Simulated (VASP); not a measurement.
# Zr3P2 (R-3m) in VASP: notebook

Zr3P2 is run at these levels: PBEsol; tasks: single point.

All numbers are computed with VASP 6.6.1; they aren't measurements. Logs are shortened: lines on timing, memory, paths and dates and some standing lists are left out, and cuts for length are marked.

### 1 The cell of the first run

Symmetry: R-3m, No. 166, trigonal system. Conventional cell: a = 3.424 Å, b = 3.424 Å, c = 24.792 Å, α = 90.00°, β = 90.00°, γ = 120.00°. Zr (site symmetry 3m) has 3 P at 2.43 Å within 3.2 Å. Within 3.2 Å of Zr (site symmetry -3m) lie 6 P at 2.41 Å. Within 3.2 Å of P (site symmetry 3m) lie 6 Zr at 2.41 to 2.43 Å.

### 2 Single point, PBEsol

Contents of INCAR:

```
SYSTEM = Zr3P2
  PREC = Accurate
  ENCUT = 520
  EDIFF = 1E-6
  ISMEAR = 0
  SIGMA = 0.1
  LREAL = .FALSE.
  LASPH = .TRUE.
  NELM = 60
  ALGO = Normal
  ISIF = 2
  LWAVE = .FALSE.
  LCHARG = .FALSE.
  GGA = PS
  NBANDS = 31
```

Contents of KPOINTS:

```
regular mesh
0
G
  6 6 6
  0 0 0
```

Contents of POSCAR:

```
Zr3P2
1.0
    1.7117773606      0.9882951199      8.2638642889
   -1.7117773606      0.9882951199      8.2638642889
    0.0000000000     -1.9765902398      8.2638642889
Zr P
3 2
Direct
    0.7789751360      0.7789751360      0.7789751360
    0.2210248640      0.2210248640      0.2210248640
    0.0000000000      0.0000000000      0.0000000000
    0.6111305274      0.6111305274      0.6111305274
    0.3888694726      0.3888694726      0.3888694726
```

Potentials or basis: VASP PAW PBE potentials, release 64 (Zr_sv, P).

Command:

```sh
$ cat potpaw_PBE.64/Zr_sv/POTCAR potpaw_PBE.64/P/POTCAR > POTCAR
$ mpirun -np 1 vasp_std > vasp.out
```

OUTCAR:

```text
SYSTEM = Zr3P2
   PREC = Accurate
   ENCUT = 520
   EDIFF = 1E-6
   ISMEAR = 0
   LREAL = .FALSE.
   LASPH = .TRUE.
   NELM = 60
   ISIF = 2
   GGA = PS

 ion  position               nearest neighbor table
   1  0.779  0.779  0.779-   5 2.43   5 2.43   5 2.43   2 3.34   2 3.34   2 3.34   3 3.41   3 3.41
                             3 3.41
   2  0.221  0.221  0.221-   4 2.43   4 2.43   4 2.43   1 3.34   1 3.34   1 3.34   3 3.41   3 3.41
                             3 3.41
   3  0.000  0.000  0.000-   4 2.41   5 2.41   4 2.41   4 2.41   5 2.41   5 2.41   2 3.41   1 3.41
                             2 3.41   1 3.41   2 3.41   1 3.41
   4  0.611  0.611  0.611-   3 2.41   3 2.41   3 2.41   2 2.43   2 2.43   2 2.43
   5  0.389  0.389  0.389-   3 2.41   3 2.41   3 2.41   1 2.43   1 2.43   1 2.43

  LATTYP: Found a trigonal (rhomboedric) cell.
 ALAT       =     8.4969619254
 COS(alpha) =     0.9188296894

  Lattice vectors:

 A1 = (   1.7117773606,   0.9882951199,   8.2638642889)
 A2 = (  -1.7117773606,   0.9882951199,   8.2638642889)
 A3 = (   0.0000000000,  -1.9765902398,   8.2638642889)

Analysis of symmetry for initial positions (statically):
=====================================================================
 Subroutine PRICEL returns:
 Original cell was already a primitive cell.

 Routine SETGRP: Setting up the symmetry group for a
 trigonal (rhombohedral) supercell.

 Subroutine GETGRP returns: Found 12 space group operations
 (whereof 12 operations were pure point group operations)
 out of a pool of 12 trial point group operations.

The static configuration has the point symmetry D_3d.

Analysis of symmetry for dynamics (positions and initial velocities):
=====================================================================
 Subroutine PRICEL returns:
 Original cell was already a primitive cell.

 Routine SETGRP: Setting up the symmetry group for a
 trigonal (rhombohedral) supercell.

 Subroutine GETGRP returns: Found 12 space group operations
 (whereof 12 operations were pure point group operations)
 out of a pool of 12 trial point group operations.

The dynamic configuration has the point symmetry D_3d.

 Subroutine INISYM returns: Found 12 space group operations
 (whereof 12 operations are pure point group operations),
 and found     1 'primitive' translations

----------------------------------------------------------------------------------------

                                     Primitive cell

  volume of cell :      83.8819

  direct lattice vectors                    reciprocal lattice vectors
     1.711777361  0.988295120  8.263864289     0.292094061  0.168640584  0.040336255
    -1.711777361  0.988295120  8.263864289    -0.292094061  0.168640584  0.040336255
     0.000000000 -1.976590240  8.263864289     0.000000000 -0.337281169  0.040336255

  length of vectors
     8.496961925  8.496961925  8.496961925     0.339684560  0.339684560  0.339684560

  position of ions in fractional coordinates (direct lattice)
     0.778975136  0.778975136  0.778975136
     0.221024864  0.221024864  0.221024864
     0.000000000  0.000000000  0.000000000
     0.611130527  0.611130527  0.611130527
     0.388869473  0.388869473  0.388869473

  ion indices of the primitive-cell ions
   primitive index   ion index
                 1           1
                 2           2
                 3           3
                 4           4
                 5           5

----------------------------------------------------------------------------------------

 KPOINTS: regular mesh

Automatic generation of k-mesh.
 Grid dimensions read from file:
 generate k-points for:    6    6    6

 Generating k-lattice:

  Cartesian coordinates                     Fractional coordinates (reciprocal lattice)
     0.048682343  0.028106764  0.006722709     0.166666667  0.000000000  0.000000000
    -0.048682343  0.028106764  0.006722709     0.000000000  0.166666667  0.000000000
     0.000000000 -0.056213528  0.006722709     0.000000000  0.000000000  0.166666667

  Length of vectors
     0.056614093  0.056614093  0.056614093

  Shift w.r.t. Gamma in fractional coordinates (k-lattice)
     0.000000000  0.000000000  0.000000000

 Subroutine IBZKPT returns following result:
 ===========================================

 Found     32 irreducible k-points:

 Following reciprocal coordinates:
            Coordinates               Weight
  0.000000  0.000000  0.000000      1.000000
  0.166667  0.000000  0.000000      6.000000
  0.333333  0.000000  0.000000      6.000000
  0.500000  0.000000  0.000000      3.000000
  0.166667  0.166667  0.000000      6.000000
  0.333333  0.166667  0.000000     12.000000
[... 16 lines left out ...]
  0.500000  0.500000  0.166667      6.000000
 -0.333333  0.500000  0.166667     12.000000
 [... further k-points ...]
   k-points           NKPTS =     32   k-points in BZ     NKDIM =     32   number of bands    NBANDS=     31
   number of dos      NEDOS =    301   number of ions     NIONS =      5
   total plane-waves  NPLWV = 262144
   dimension x,y,z NGX =    64 NGY =   64 NGZ =   64
   dimension x,y,z NGXF=   128 NGYF=  128 NGZF=  128
   ions per type =               3   2
   NGX,Y,Z   is equivalent  to a cutoff of  12.52, 12.52, 12.52 a.u.
   NGXF,Y,Z  is equivalent  to a cutoff of  25.04, 25.04, 25.04 a.u.
 SYSTEM =  Zr3P2
   PREC   = accura    normal or accurate (medium, high low for compatibility)
   ISTART =      0    job   : 0-new  1-cont  2-samecut
   ICHARG =      2    charge: 1-file 2-atom 10-const
   ISPIN  =      1    spin polarized calculation?
   LNONCOLLINEAR =      F non collinear calculations
   LSORBIT =      F    spin-orbit coupling
   LASPH  =      T    aspherical Exc in radial PAW
   ENCUT  =  520.0 eV  38.22 Ry    6.18 a.u.  15.80 15.80 15.80*2*pi/ulx,y,z
   NELM   =     60;   NELMIN=  2; NELMDL= -5     # of ELM steps
   EDIFF  = 0.1E-05   stopping-criterion for ELM
   LREAL  =      F    real-space projection
   EDIFFG = 0.1E-04   stopping-criterion for IOM
   NSW    =      0    number of steps for IOM
   IBRION =     -1    ionic relax: 0-MD 1-quasi-New 2-CG
   NFREE  =      0    steps in history (QN), initial steepest desc. (CG)
   ISIF   =      2    stress and relaxation
   ISYM   =      2    0-nonsym 1-usesym 2-fastsym
   POTIM  = 0.5000    time-step for ionic-motion
   TEBEG  =    0.0;   TEEND  =   0.0 temperature during run
   PSTRESS=    0.0 pullay stress
   NELECT =      46.0000    total number of electrons
   NUPDOWN=      -1.0000    fix difference up-down
   EMIN   =  10.00;   EMAX   =-10.00  energy-range for DOS
   EFERMI =   0.00;   METHOD = LEGACY
   ISMEAR =     0;   SIGMA  =   0.10  broadening in eV -4-tet -1-fermi 0-gaus
   EFERMI_NEDOS =   21; number of points for ismear=-14 and -15
   IALGO  =     38    algorithm
   IMIX   =      4    mixing-type and parameters
     AMIX     =   0.40;   BMIX     =  1.00
     AMIX_MAG =   1.60;   BMIX_MAG =  1.00
  volume/ion in A,a.u.               =      16.78       113.21
  Fermi-wavevector in a.u.,A,eV,Ry     =   1.340000  2.532232 24.430605  1.795599
  Thomas-Fermi vector in A             =   2.468347
   LORBIT       =      0    0 simple, 1 ext, 2 COOP (PROOUT), +10 PAW based schemes
   GGA     = PS    functional components
   LHFCALC =     F    Hartree Fock is set to
   AEXX    =    0.0000 exact exchange contribution
   IVDW    =     0    specifies the selected vdW correction
   LEPSILON=     F    determine dielectric tensor
   LRPA    =     F    only Hartree local field effects (RPA)
 non-spin polarized calculation
 Gauss-broadening in eV      SIGMA  =   0.10
  energy-cutoff  :      520.00
  volume of cell :       83.88
 maximum number of plane-waves:      2280
   NGX = 31   NGY = 31   NGZ = 31

 number of electron      46.0000000 magnetization

 Free energy of the ion-electron system (eV)
  ---------------------------------------------------
  ext. energy  EPLUGINS =         0.00000000
  ---------------------------------------------------
  free energy    TOTEN  =       -43.01033564 eV

  energy without entropy =      -43.00031603  energy(sigma->0) =      -43.00532584

 E-fermi :  10.8715     XC(G=0): -11.9170

 val. band max:       10.8679092088   @ k =  -0.3333  -0.3333   0.1667
 cond. band min:      10.8990741493   @ k =   0.5000   0.5000   0.0000
 fundamental gap:      0.0311649405
 Fermi energy:        10.8714626697

 k-point     1 :       0.0000    0.0000    0.0000
  band No.  band energies     occupation
      1     -37.5494      2.00000
      2     -37.4856      2.00000
      3     -37.4828      2.00000
      4     -16.1428      2.00000
      5     -15.9324      2.00000
      6     -15.6293      2.00000
[... 23 lines left out ...]
     30      14.0637      0.00000
     31      14.0637      0.00000

 k-point     2 :       0.1667    0.0000    0.0000
  band No.  band energies     occupation
      1     -37.5311      2.00000
      2     -37.4784      2.00000
      3     -37.4699      2.00000
      4     -16.1090      2.00000
      5     -15.9392      2.00000
      6     -15.7426      2.00000
[... 23 lines left out ...]
     30      14.0991      0.00000
     31      14.2592      0.00000

 k-point     3 :       0.3333    0.0000    0.0000
  band No.  band energies     occupation
      1     -37.4919      2.00000
      2     -37.4603      2.00000
      3     -37.4502      2.00000
      4     -16.1697      2.00000
      5     -16.0597      2.00000
      6     -15.8422      2.00000
[... 23 lines left out ...]
     30      14.4675      0.00000
     31      14.5344      0.00000

 k-point     4 :       0.5000    0.0000    0.0000
  band No.  band energies     occupation
      1     -37.4690      2.00000
      2     -37.4511      2.00000
      3     -37.4436      2.00000
      4     -16.3106      2.00000
      5     -16.0814      2.00000
      6     -15.9529      2.00000
[... 635 lines left out ...]
     30      15.0208      0.00000
     31      15.3377      0.00000

 k-point    23 :       0.5000    0.5000    0.1667
  band No.  band energies     occupation
      1     -37.4840      2.00000
      2     -37.4756      2.00000
      3     -37.4428      2.00000
      4     -16.1754      2.00000
      5     -16.0239      2.00000
      6     -15.8656      2.00000
[... 23 lines left out ...]
     30      14.6212      0.00000
     31      14.7620      0.00000

 k-point    24 :      -0.3333    0.5000    0.1667
  band No.  band energies     occupation
      1     -37.4645      2.00000
      2     -37.4598      2.00000
      3     -37.4394      2.00000
      4     -16.2392      2.00000
      5     -15.9935      2.00000
      6     -15.9271      2.00000
[... 23 lines left out ...]
     30      14.9690      0.00000
     31      15.2737      0.00000

 [... further k-points ...]

------------------------ aborting loop because EDIFF is reached ----------------------------------------

  FORCE on cell =-STRESS in cart. coord.  units (eV):
  Direction    XX          YY          ZZ          XY          YZ          ZX
  --------------------------------------------------------------------------------------
  -------------------------------------------------------------------------------------
  Total       17.0248484     17.0248484     15.2261720      0.0000000      0.0000000      0.0000000
  in kB      325.1812370    325.1812370    290.8258182      0.0000000      0.0000000      0.0000000
  external PRESSURE =     313.7294307 kB  Pullay stress =       0.0000000 kB

 VOLUME and BASIS-vectors are now :
 -----------------------------------------------------------------------------
  energy-cutoff  :      520.00
  volume of cell :       83.88
      direct lattice vectors                 reciprocal lattice vectors
     1.711777361  0.988295120  8.263864289     0.292094061  0.168640584  0.040336255
    -1.711777361  0.988295120  8.263864289    -0.292094061  0.168640584  0.040336255
     0.000000000 -1.976590240  8.263864289     0.000000000 -0.337281169  0.040336255

 POSITION                                       TOTAL-FORCE (eV/Angst)
 -----------------------------------------------------------------------------------
      0.00000      0.00000     19.31203         0.000000     -0.000000      2.455834
      0.00000      0.00000      5.47956         0.000000     -0.000000     -2.455834
      0.00000      0.00000      0.00000         0.000000      0.000000     -0.000000
      0.00000      0.00000     15.15090         0.000000      0.000000     -1.764040
      0.00000      0.00000      9.64069         0.000000     -0.000000      1.764040
 -----------------------------------------------------------------------------------
    total drift:                               -0.000000     -0.000000      0.000000

  FREE ENERGIE OF THE ION-ELECTRON SYSTEM (eV)
  ---------------------------------------------------
  free  energy   TOTEN  =       -43.0103356403 eV

  energy  without entropy=      -43.0003160315  energy(sigma->0) =      -43.00532584
```

It took 3.2 min on 1 thread of Intel Xeon 6975P-C (Granite Rapids), shared host; peak memory 0.55 GiB.

Results:

* Free energy: -43.0103 eV
* Pressure: 31.4 GPa
* Largest force: 2.456 eV/Å
* Band gap on the k mesh: zero (band 23 reaches 10.90 eV, above the bottom of band 24 at 10.34 eV)

Forces on the atoms (eV/Å):
```
Zr   0.000  0.000  2.456
Zr   0.000  0.000 -2.456
Zr   0.000  0.000  0.000
P    0.000  0.000 -1.764
P    0.000  0.000  1.764
```

Caveat: the PAW data sets were made with another functional, which shifts forces and pressure a little.

### 3 Single point, PBEsol

This run uses another cell than the first one, of 19.30 Å³/atom, 1.151 times its volume.

Contents of INCAR:

```
SYSTEM = Zr3P2
  PREC = Accurate
  ENCUT = 520
  EDIFF = 1E-6
  ISMEAR = 0
  SIGMA = 0.1
  LREAL = .False.
  LASPH = .True.
  NELM = 80
  ALGO = Normal
  ISIF = 2
  LWAVE = .False.
  LCHARG = .False.
  GGA = PS
  NBANDS = 31
```

Contents of KPOINTS:

```
Automatic mesh
0
Gamma
  6 6 6
  0 0 0
```

Contents of POSCAR:

```
Zr3P2
1.0
    1.8051363074      1.0421959330      8.5496019397
   -1.8051363074      1.0421959330      8.5496019397
    0.0000000000     -2.0843918660      8.5496019397
Zr P
3 2
Direct
    0.7849129246      0.7849129246      0.7849129246
    0.2150870754      0.2150870754      0.2150870754
    0.0000000000      0.0000000000      0.0000000000
    0.6055358734      0.6055358734      0.6055358734
    0.3944641266      0.3944641266      0.3944641266
```

Potentials or basis: VASP PAW PBE potentials, release 64 (Zr_sv, P).

Command:

```sh
$ cat potpaw_PBE.64/Zr_sv/POTCAR potpaw_PBE.64/P/POTCAR > POTCAR
$ mpirun -np 1 vasp_std > vasp.out
```

Wall time 4.9 min (1 thread of Intel Xeon 6975P-C (Granite Rapids), shared host); peak memory 0.67 GiB.

Results (log left out):

```
Free energy            : -44.6759 eV
Pressure               : 0.2 GPa
Largest force          : 0.029 eV/Å
Band gap on the k mesh : zero (band 23 reaches 9.44 eV, above the bottom of band 24 at 9.16 eV)
```

Forces on the atoms (eV/Å):
```
Zr   0.000  0.000  0.029
Zr   0.000  0.000 -0.029
Zr   0.000  0.000  0.000
P    0.000  0.000  0.018
P    0.000  0.000 -0.018
```

Stress tensor (GPa, compression positive):
```
0.13 0.00 0.00
0.00 0.13 0.00
0.00 0.00 0.41
```

Levels at points of the mesh, in eV from the Fermi level:
| k point | band 19 | band 20 | band 21 | band 22 | band 23 | band 24 | band 25 | band 26 | band 27 | band 28 |
| --- | --- | --- | --- | --- | --- | --- | --- | --- | --- | --- |
| (0.00, 0.00, 0.00) | -1.83 | -1.83 | -1.52 | 0.03 | 0.03 | 0.21 | 0.22 | 0.22 | 0.98 | 0.98 |
| (0.50, 0.00, 0.00) | -3.50 | -2.29 | -2.13 | -0.70 | -0.25 | 0.02 | 1.02 | 2.46 | 2.81 | 3.22 |
| (0.50, 0.50, 0.00) | -3.32 | -2.59 | -2.51 | -0.79 | 0.20 | 0.65 | 1.41 | 2.14 | 2.21 | 2.86 |
| (0.50, 0.50, 0.50) | -2.08 | -2.08 | -1.11 | -0.25 | -0.25 | -0.06 | 0.88 | 0.88 | 1.64 | 1.64 |

Caveat: the PAW data sets were made with another functional, which shifts forces and pressure a little.
